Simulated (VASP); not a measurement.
NdSb: single point with r2SCAN

NdSb:

```
CELL_PARAMETERS angstrom
4.10948 0.00000 0.00000
0.00000 4.10948 0.00000
0.00000 0.00000 3.45081
ATOMIC_POSITIONS crystal
Nd 0.00000 0.00000 0.00000
Sb 0.50000 0.50000 0.50000
```

Measurements of this composition are mostly on another form, of space group No. 225.

| Item | Value |
| --- | --- |
| Program | VASP 6.6.1 |
| Task | single point |
| Functional | r2SCAN |
| Potentials or basis | VASP PAW PBE potentials, release 64 (Nd, Sb) |
| Cutoff | 900 eV |
| k mesh | 8 × 8 × 10 |
| Occupations | gaussian, width 0.02 eV |
| Spin | collinear spin, ferromagnetic start |
| Starting moments | [3.0, 0.0] μB |

```json
{
  "Pressure": "1.3 GPa",
  "Band gap on the k mesh": "none (metal or under the smearing width)",
  "Net moment": "3.63 μB per cell",
  "Site moments": "Nd +3.12; Sb -0.09 μB",
  "Valence electrons inside the program's atomic spheres": "Nd 11.14; Sb 2.50"
}
```

Stress tensor (GPa, compression positive):
```
 2.69  0.00  0.00
 0.00  2.69  0.00
 0.00  0.00 -1.46
```

Levels at points of the mesh, in eV from the Fermi level:
Spin up:
| k point | band 8 | band 9 | band 10 | band 11 | band 12 | band 13 | band 14 | band 15 |
| --- | --- | --- | --- | --- | --- | --- | --- | --- |
| (0.00, 0.00, 0.00) | -1.45 | -1.11 | -0.62 | 0.13 | 0.13 | 0.13 | 1.16 | 1.16 |
| (0.50, 0.00, 0.00) | -1.46 | -1.25 | -1.18 | -0.52 | 0.31 | 0.88 | 1.14 | 1.34 |
| (0.50, 0.50, 0.00) | -1.54 | -1.22 | -1.22 | -1.14 | 0.34 | 1.14 | 1.14 | 1.88 |
| (0.00, 0.00, 0.50) | -1.11 | -1.11 | -1.07 | -1.07 | 0.01 | 0.79 | 1.16 | 1.16 |
| (0.50, 0.00, 0.50) | -1.75 | -1.15 | -1.04 | 0.00 | 0.04 | 1.23 | 1.28 | 1.31 |
| (0.50, 0.50, 0.50) | -3.59 | -1.35 | -1.14 | -1.14 | 0.01 | 1.26 | 1.26 | 1.80 |
Spin down:
| k point | band 5 | band 6 | band 7 | band 8 | band 9 | band 10 | band 11 | band 12 |
| --- | --- | --- | --- | --- | --- | --- | --- | --- |
| (0.00, 0.00, 0.00) | -10.70 | -0.39 | -0.39 | -0.05 | 0.61 | 1.99 | 2.44 | 2.44 |
| (0.50, 0.00, 0.00) | -9.47 | -4.46 | -1.63 | 1.23 | 1.48 | 2.10 | 2.51 | 2.60 |
| (0.50, 0.50, 0.00) | -9.76 | -2.60 | -2.60 | 0.71 | 2.51 | 2.51 | 2.51 | 2.67 |
| (0.00, 0.00, 0.50) | -8.47 | -4.76 | -0.91 | -0.91 | 1.61 | 2.03 | 2.51 | 2.51 |
| (0.50, 0.00, 0.50) | -8.63 | -3.31 | -1.91 | 0.66 | 0.67 | 1.92 | 2.44 | 2.58 |
| (0.50, 0.50, 0.50) | -7.71 | -4.20 | -3.50 | -3.50 | 2.57 | 2.66 | 2.66 | 2.85 |

It took 19 min on 1 thread of Intel(R) Xeon(R) 6975P-C (Granite Rapids) (shared host), peak memory 0.61 GiB.

Caveat: the magnetic or orbital state may not be the lowest; the PAW data sets were made with another functional, which shifts forces and pressure a little; spin-orbit coupling is left out, which moves the levels of the heavy elements; without U or exact exchange the f levels are misplaced, which can shift volumes. The state reached can hang on the start; a lower one may exist.
